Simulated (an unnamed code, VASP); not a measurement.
# Cross-check of AlRu between VASP and the unnamed code

Wanted: the spread between two codes on one cell, functional and k mesh. The cell is taken from a series of runs on this material, whose earlier steps may have relaxed, scaled, displaced or heated it; both programs get it as it stands.

Program: the unnamed code. Level of theory: plane waves, with VASP 6.6.1 beside it; LDA. Results are calculated unless marked as measured.

## (1) The structure

It takes space group Cmmm (No. 65, orthorhombic). Conventional cell: a = 4.156 Å, b = 4.344 Å, c = 2.910 Å, α = 90.00°, β = 90.00°, γ = 90.00°. Nearest to Al lie 8 Ru at 2.54 to 2.61 Å. Ru has 8 Al at 2.54 to 2.61 Å nearest. Farther neighbours are not listed.

## (2) VASP: zone-centre phonons, LDA

Second derivatives magnify differences that forces hide, and they need a tight electronic threshold.

Lines of VASP's logs that name or quote its potential files are left out.

INCAR

```
SYSTEM = AlRu
PREC = Accurate
ENCUT = 500
EDIFF = 1E-08
NELM = 120
ISMEAR = 1
SIGMA = 0.2
LREAL = .FALSE.
ALGO = Normal
GGA = CA
NBANDS = 14
LASPH = .TRUE.
LORBIT = 11
LWAVE = .FALSE.
LCHARG = .FALSE.
ISIF = 2
IBRION = 8
GGA_COMPAT = .FALSE.
KPAR = 2
```

POSCAR

```
AlRu
1.0
    3.0053668172      0.0664170797      0.0000000000
    0.0664170797      3.0053668172      0.0000000000
    0.0000000000      0.0000000000      2.9100246247
Al Ru
1 1
Direct
    0.0000000000      0.0000000000      0.0000000000
    0.5000000000      0.5000000000      0.5000000000
```

KPOINTS

```
Automatic mesh
0
Gamma
16 16 16
0 0 0
```

The projector-augmented-wave data sets are Al and Ru_pv (LDA family, release 64).

Command:

```bash
mpirun -np 2 vasp_std
```

Numbers of over 12 decimals in the logs are rounded to 6 here.

The program printed:

```text
[banner, memory and clock lines left out]
running    2 mpi-ranks, on    1 nodes
 distrk:  each k-point on    1 cores,    2 groups
 distr:  one band on    1 cores,    1 groups

 POSCAR found type information on POSCAR AlRu
 POSCAR found :  2 types and       2 ions
 LDA part: xc-table for (Slater(with rela. corr.)+CA(PZ))
 , standard interpolation
 POSCAR, INCAR and KPOINTS ok, starting setup
 FFT: planning ... GRIDC
 FFT: planning ... GRID_SOFT
 FFT: planning ... GRID
 WAVECAR not read
 entering main loop
       N       E                     dE             d eps       ncg     rms          rms(c)
DAV:   1     0.109707959915E+03    0.10971E+03   -0.92863E+03 19072   0.110E+03
DAV:   2    -0.150010842225E+02   -0.12471E+03   -0.11905E+03 20340   0.313E+02
DAV:   3    -0.168222511204E+02   -0.18212E+01   -0.18098E+01 22404   0.401E+01
DAV:   4    -0.168367714414E+02   -0.14520E-01   -0.14516E-01 23834   0.357E+00
DAV:   5    -0.168370012598E+02   -0.22982E-03   -0.22977E-03 23500   0.369E-01    0.129E+01
DAV:   6    -0.162414578669E+02    0.59554E+00   -0.25899E+00 19218   0.185E+01    0.242E+00
DAV:   7    -0.161651283677E+02    0.76329E-01   -0.21639E-01 19494   0.552E+00    0.222E+00
DAV:   8    -0.161448453562E+02    0.20283E-01   -0.23202E-02 22896   0.118E+00    0.205E-01
DAV:   9    -0.161446698170E+02    0.17554E-03   -0.71546E-04 23246   0.167E-01    0.129E-01
DAV:  10    -0.161446485992E+02    0.21218E-04   -0.44306E-05 22358   0.793E-02    0.131E-02
DAV:  11    -0.161446473116E+02    0.12876E-05   -0.50473E-06 23730   0.277E-02    0.821E-03
DAV:  12    -0.161446472091E+02    0.10251E-06   -0.24454E-07 22954   0.549E-03    0.143E-03
DAV:  13    -0.161446472014E+02    0.76886E-08   -0.10361E-08 17628   0.121E-03
   1 F= -.16144647E+02 E0= -.16144213E+02  d E =-.130384E-02
 Linear response reoptimize wavefunctions to high precision
DAV:   1    -0.161446472014E+02    0.16826E-10   -0.79258E-10 18246   0.298E-04
 Linear response DOF=           4
 Linear response progress:
  Degree of freedom:   1/  4
       N       E                     dE             d eps       ncg     rms          rms(c)
RMM:   1    -0.684414459152E-02   -0.68441E-02    0.52047E-03 60679   0.116E+00
RMM:   2    -0.633763437375E-02    0.50651E-03   -0.43559E-04 49045   0.152E-01    0.642E-02
RMM:   3    -0.626222984017E-02    0.75405E-04   -0.20487E-04 48111   0.861E-02    0.297E-02
RMM:   4    -0.632662104756E-02   -0.64391E-04   -0.99926E-05 51490   0.565E-02    0.739E-03
RMM:   5    -0.632794962069E-02   -0.13286E-05   -0.30897E-06 49551   0.163E-02    0.205E-03
RMM:   6    -0.633206405442E-02   -0.41144E-05   -0.34288E-07 55771   0.462E-03    0.808E-04
RMM:   7    -0.633023108998E-02    0.18330E-05   -0.39768E-08 53813   0.138E-03    0.117E-04
RMM:   8    -0.633036730431E-02   -0.13621E-06   -0.61713E-09 56566   0.357E-04    0.868E-05
RMM:   9    -0.633043084498E-02   -0.63541E-07   -0.30678E-09 60145   0.111E-04    0.280E-05
RMM:  10    -0.633044836662E-02   -0.17522E-07   -0.51363E-09 59194   0.490E-05    0.541E-06
RMM:  11    -0.633045727519E-02   -0.89086E-08    0.14686E-09 62359   0.313E-05    0.257E-06
 first order change of Fermi-energy   0.15254E-03
 force on displaced ion       1 direction 1 :  -7.933   1.595   0.000
 Linear response progress:
  Degree of freedom:   2/  4
       N       E                     dE             d eps       ncg     rms          rms(c)
RMM:   1    -0.618419663475E-02   -0.61842E-02    0.27018E-03 34226   0.105E+00
RMM:   2    -0.574566865163E-02    0.43853E-03   -0.34760E-04 27249   0.137E-01    0.588E-02
RMM:   3    -0.569729891567E-02    0.48370E-04   -0.14289E-04 26998   0.736E-02    0.284E-02
RMM:   4    -0.575757010457E-02   -0.60271E-04   -0.77633E-05 28785   0.509E-02    0.675E-03
RMM:   5    -0.575995061191E-02   -0.23805E-05   -0.21757E-06 27849   0.138E-02    0.170E-03
RMM:   6    -0.576244792098E-02   -0.24973E-05   -0.17484E-07 31741   0.358E-03    0.669E-04
RMM:   7    -0.576120412552E-02    0.12438E-05   -0.18352E-08 29845   0.106E-03    0.972E-05
RMM:   8    -0.576132553395E-02   -0.12141E-06   -0.34929E-09 31518   0.286E-04    0.678E-05
RMM:   9    -0.576141363717E-02   -0.88103E-07   -0.94528E-10 33554   0.914E-05    0.172E-05
RMM:  10    -0.576141280116E-02    0.83602E-09   -0.22538E-10 33245   0.372E-05    0.237E-06
 first order change of Fermi-energy  -0.21407E-03
 force on displaced ion       1 direction 3 :   0.000  -0.000  -7.633
 Linear response progress:
  Degree of freedom:   3/  4
       N       E                     dE             d eps       ncg     rms          rms(c)
RMM:   1    -0.533184774346E+00   -0.53318E+00    0.42372E+00 33814   0.645E+01
RMM:   2    -0.643782375933E+00   -0.11060E+00   -0.12241E-01 48420   0.312E+00    0.160E-01
RMM:   3    -0.644064617405E+00   -0.28224E-03   -0.21635E-03 57011   0.363E-01    0.904E-02
RMM:   4    -0.643651927245E+00    0.41269E-03   -0.22803E-04 58007   0.139E-01    0.204E-02
RMM:   5    -0.643579629182E+00    0.72298E-04   -0.18867E-05 62232   0.358E-02    0.106E-02
RMM:   6    -0.643518288110E+00    0.61341E-04   -0.19913E-06 62676   0.110E-02    0.689E-04
RMM:   7    -0.643520441121E+00   -0.21530E-05   -0.49149E-07 66325   0.257E-03    0.399E-04
RMM:   8    -0.643523435898E+00   -0.29948E-05   -0.15076E-07 65546   0.996E-04    0.121E-04
RMM:   9    -0.643524876117E+00   -0.14402E-05   -0.24419E-07 67594   0.562E-04    0.353E-05
RMM:  10    -0.643525389908E+00   -0.51379E-06   -0.14955E-07 71190   0.363E-04    0.109E-05
RMM:  11    -0.643525436208E+00   -0.46300E-07   -0.12878E-07 72566   0.264E-04    0.642E-06
RMM:  12    -0.643525428332E+00    0.78754E-08   -0.95943E-08 74048   0.226E-04    0.181E-06
 first order change of Fermi-energy  -0.40820E-03
 force on displaced ion       2 direction 1 :  -7.939   1.595   0.000
 Linear response progress:
  Degree of freedom:   4/  4
       N       E                     dE             d eps       ncg     rms          rms(c)
RMM:   1    -0.529310350386E+00   -0.52931E+00    0.40918E+00 19232   0.640E+01
RMM:   2    -0.637495123452E+00   -0.10818E+00   -0.11921E-01 27367   0.305E+00    0.151E-01
RMM:   3    -0.637653394526E+00   -0.15827E-03   -0.21478E-03 31963   0.356E-01    0.846E-02
RMM:   4    -0.637132459330E+00    0.52094E-03   -0.21358E-04 32354   0.135E-01    0.203E-02
RMM:   5    -0.637065096980E+00    0.67362E-04   -0.17167E-05 34107   0.339E-02    0.910E-03
RMM:   6    -0.637022547826E+00    0.42549E-04   -0.19505E-06 35150   0.101E-02    0.900E-04
RMM:   7    -0.637024099451E+00   -0.15516E-05   -0.41985E-07 35926   0.243E-03    0.422E-04
RMM:   8    -0.637025933227E+00   -0.18338E-05    0.31355E-07 37441   0.992E-04    0.163E-04
RMM:   9    -0.637026581408E+00   -0.64818E-06    0.11565E-07 36653   0.566E-04    0.713E-05
RMM:  10    -0.637027886428E+00   -0.13050E-05    0.10504E-07 38463   0.376E-04    0.828E-06
RMM:  11    -0.637027761245E+00    0.12518E-06    0.18326E-08 41125   0.249E-04    0.404E-06
RMM:  12    -0.637027699099E+00    0.62146E-07    0.45098E-10 40673   0.209E-04    0.130E-06
RMM:  13    -0.637027679161E+00    0.19938E-07   -0.19946E-08 41359   0.184E-04    0.138E-06
RMM:  14    -0.637027689783E+00   -0.10622E-07   -0.23982E-08 40999   0.170E-04    0.904E-07
RMM:  15    -0.637027703956E+00   -0.14173E-07   -0.31259E-08 41643   0.162E-04    0.319E-07
RMM:  16    -0.637027704731E+00   -0.77481E-09   -0.36416E-08 39245   0.157E-04    0.410E-07
 first order change of Fermi-energy   0.21646E-02
 force on displaced ion       2 direction 3 :  -0.000   0.000  -7.645
 Linear response finished
```

From OUTCAR (step 2):

```text
ion  position               nearest neighbor table
   1  0.000  0.000  0.000-   2 2.54   2 2.54   2 2.54   2 2.54   2 2.61   2 2.61   2 2.61   2 2.61

  LATTYP: Found a base centered orthorhombic cell.
 ALAT       =     4.1563025779
 B/A-ratio  =     1.0451978330
 C/A-ratio  =     0.7001474436

 Subroutine GETGRP returns: Found  8 space group operations
 (whereof  8 operations were pure point group operations)

The static configuration has the point symmetry D_2h.

 Found    657 irreducible k-points:

   k-points           NKPTS =    657   k-points in BZ     NKDIM =    657   number of bands    NBANDS=     14

   dimension x,y,z NGX =    24 NGY =   24 NGZ =   24
   dimension x,y,z NGXF=    48 NGYF=   48 NGZF=   48

   ENCUT  =  500.0 eV  36.75 Ry    6.06 a.u.   5.48  5.48  5.31*2*pi/ulx,y,z

   NELECT =      17.0000    total number of electrons

 k-points in reciprocal lattice and weights: Automatic mesh
   0.00000000  0.00000000  0.00000000       0.000
   0.06250000  0.00000000  0.00000000       0.001
   0.12500000  0.00000000  0.00000000       0.001
   0.18750000  0.00000000  0.00000000       0.001
   0.25000000  0.00000000  0.00000000       0.001
   0.31250000  0.00000000  0.00000000       0.001
   0.37500000  0.00000000  0.00000000       0.001
   0.43750000  0.00000000  0.00000000       0.001
   0.50000000  0.00000000  0.00000000       0.000
[...]
-0.43750000  0.43750000  0.50000000       0.000
   0.50000000  0.50000000  0.50000000       0.000

 average (electrostatic) potential at core
       1 -66.5351       2 -68.1747

  Total       -0.8567875     -0.8567875      0.0972702     -0.9559096      0.0000000      0.0000000
  in kB      -52.2521551    -52.2521551      5.9321336    -58.2972285      0.0000000      0.0000000
  external PRESSURE =     -32.8573922 kB  Pullay stress =       0.0000000 kB

  energy-cutoff  :      500.00
  volume of cell :       26.27
      direct lattice vectors                 reciprocal lattice vectors
     3.005366817  0.066417080  0.000000000     0.332900670 -0.007356936  0.000000000
     0.066417080  3.005366817  0.000000000    -0.007356936  0.332900670  0.000000000
     0.000000000  0.000000000  2.910024625     0.000000000  0.000000000  0.343639704

 POSITION                                       TOTAL-FORCE (eV/Angst)
 -----------------------------------------------------------------------------------
      0.00000      0.00000      0.00000         0.000000      0.000000      0.000000
      1.53589      1.53589      1.45501        -0.000000      0.000000      0.000000
 -----------------------------------------------------------------------------------
    total drift:                                0.000000     -0.000000     -0.000000

 Eigenvectors and eigenvalues of the dynamical matrix
 ----------------------------------------------------

   1 f  =   10.457371 THz    65.705601 2PiTHz  348.820357 cm-1    43.248193 meV
             X         Y         Z           dx          dy          dz
      0.000000  0.000000  0.000000     0.628169   -0.628169    0.000000
      1.535892  1.535892  1.455012    -0.324659    0.324659    0.000000

   2 f  =    9.360855 THz    58.815984 2PiTHz  312.244501 cm-1    38.713367 meV
             X         Y         Z           dx          dy          dz
      0.000000  0.000000  0.000000     0.000000    0.000000    0.888268
      1.535892  1.535892  1.455012     0.000000    0.000000   -0.459325

   3 f  =    8.529204 THz    53.590567 2PiTHz  284.503612 cm-1    35.273936 meV
             X         Y         Z           dx          dy          dz
      0.000000  0.000000  0.000000    -0.628141   -0.628141    0.000000
      1.535892  1.535892  1.455012     0.324714    0.324714    0.000000

   4 f/i=    0.001310 THz     0.008231 2PiTHz    0.043699 cm-1     0.005418 meV
             X         Y         Z           dx          dy          dz
      0.000000  0.000000  0.000000     0.324659   -0.324659    0.000000
      1.535892  1.535892  1.455012     0.628169   -0.628169    0.000000

   5 f/i=    0.001811 THz     0.011379 2PiTHz    0.060409 cm-1     0.007490 meV
             X         Y         Z           dx          dy          dz
      0.000000  0.000000  0.000000     0.324714    0.324714    0.000000
      1.535892  1.535892  1.455012     0.628141    0.628141    0.000000

   6 f/i=    0.003149 THz     0.019785 2PiTHz    0.105037 cm-1     0.013023 meV
             X         Y         Z           dx          dy          dz
      0.000000  0.000000  0.000000     0.000000    0.000000   -0.459325
      1.535892  1.535892  1.455012     0.000000    0.000000   -0.888268

 ELASTIC MODULI CONTR FROM IONIC RELAXATION (kBar)
 Direction    XX          YY          ZZ          XY          YZ          ZX
 --------------------------------------------------------------------------------
 XX           0.0000      0.0000      0.0000      0.0000      0.0000      0.0000
 YY           0.0000      0.0000      0.0000      0.0000      0.0000      0.0000
 ZZ           0.0000      0.0000      0.0000      0.0000      0.0000      0.0000
 XY           0.0000      0.0000      0.0000      0.0000      0.0000      0.0000
 YZ           0.0000      0.0000      0.0000      0.0000      0.0000      0.0000
 ZX           0.0000      0.0000      0.0000      0.0000      0.0000      0.0000
 --------------------------------------------------------------------------------
```

This run has no spin polarisation. Its electron count is odd, so without a moment it is a metal by construction.

(Part 1 of 2 ends here.)

[Lines on the potential files, build, host, timing and source positions are cut from VASP's logs without a mark.]

[Logs are printed without paths, hosts, clocks, repeated set-up lines and the standing remarks that a program may print on its own settings, such as how far it seeks lower states.]

[Hosts, paths, dates, database ids (printed as entryN), source tags and the programs' standing remarks are cut or masked in the printed files.]

[VASP runs that did not converge can be left out without a line of their own.]
